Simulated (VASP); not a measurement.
A run of VASP 6.6.1 is set up as follows.

The input INCAR:

```
ALGO = Fast ; EDIFF = 1E-7
ENCUT = 520 ; GGA = PE
ISIF = 2 ; ISMEAR = -1
LASPH = T ; LCHARG = T
LELF = T ; LREAL = Auto
LVHAR = T ; LWAVE = F
NBANDS = 62 ; NELECT = 96.0
NELM = 100 ; PREC = Accurate
SIGMA = 0.05
```

The input KPOINTS:

```
k-points
0
Gamma
  2 2 2
```

The input POSCAR:

```
Mg5Te2O12
1.0
    4.2944520000      2.4794030000      3.4410370000
   -4.2944520000      2.4794030000      3.4410370000
    0.0000000000     -4.9588070000      3.4410370000
Mg Te O
5 2 12
Direct
    0.2608137608      0.5913565169      0.0594444477
    0.5583860783      0.0657970355      0.2485479844
    0.9327817749      0.7460291928      0.4442699524
    0.7462777173      0.4416521213      0.9101295545
    0.0914355635      0.2132904591      0.5612919830
    0.0130665712      0.0025413634      0.0078442980
    0.4857341647      0.5179385065      0.4859654816
    0.4509928821      0.5637895789      0.7863896857
    0.8150185042      0.4711096655      0.5856912847
    0.6060642178      0.7897663526      0.4106888015
    0.5471831105      0.4094472596      0.1952026384
    0.1790147148      0.5455806934      0.3957935908
    0.4112830751      0.1822899463      0.5311170066
    0.9218726712      0.0404097978      0.3116648905
    0.2854290032      0.9110268676      0.1256746381
    0.9310791426      0.6886500737      0.0395380337
    0.7192685412      0.0960458343      0.9337513858
    0.0518821736      0.9172312333      0.7146522719
    0.0958289555      0.2918725950      0.9407642579
```

Potentials or basis: VASP PAW PBE potentials, release 64 (Mg, Te, O).

Command:

```sh
$ cat potpaw_PBE.64/Mg/POTCAR potpaw_PBE.64/Te/POTCAR potpaw_PBE.64/O/POTCAR > POTCAR
$ mpirun -np 1 vasp_std > vasp.out
```

**Question.** What does it give for the largest force?

**Answer.** 3.810 eV/Å.

**Question.** What does it give for the band gap on the k mesh?

**Answer.** 2.75 eV, indirect (least direct gap 2.77 eV).

Forces in eV/Å, atoms in the order of the input:
```
Mg   0.704 -0.162 -1.497
Mg  -0.210  0.347 -0.011
Mg   0.078 -0.627  0.155
Mg   0.368 -0.311  0.154
Mg  -0.848 -0.212 -0.190
Te  -0.915 -1.247 -2.249
Te   3.489 -1.451 -0.483
O   -0.814 -1.264  1.077
O    0.063 -0.668 -1.244
O   -0.627  0.025  0.076
O   -0.214  0.961 -0.770
O    1.057  0.375  0.485
O   -1.320  1.532  1.197
O   -0.953  0.176  1.344
O    0.782  0.852  0.762
O    0.001 -0.842  0.482
O   -0.465 -0.841  0.081
O    0.453  2.041 -0.642
O   -0.630  1.316  1.274
```

Caveat: the k mesh is coarse (spacing up to 0.52 Å⁻¹), so the values aren't converged; the cell carries a net charge on a neutralising background, which shifts energy and pressure; the cell is charged against a uniform background, so pressure and absolute levels hang on convention; spin-orbit coupling is left out, which moves the levels of the heavy elements. As with any semilocal functional, this PBE gap is likely too small.

Cost: the PBE single point behind this (19 atoms in its input) took 5.9 min (wall time) on one MPI rank of AMD EPYC 7R13 (Zen 3). The host was shared with other jobs, which can slow a run.
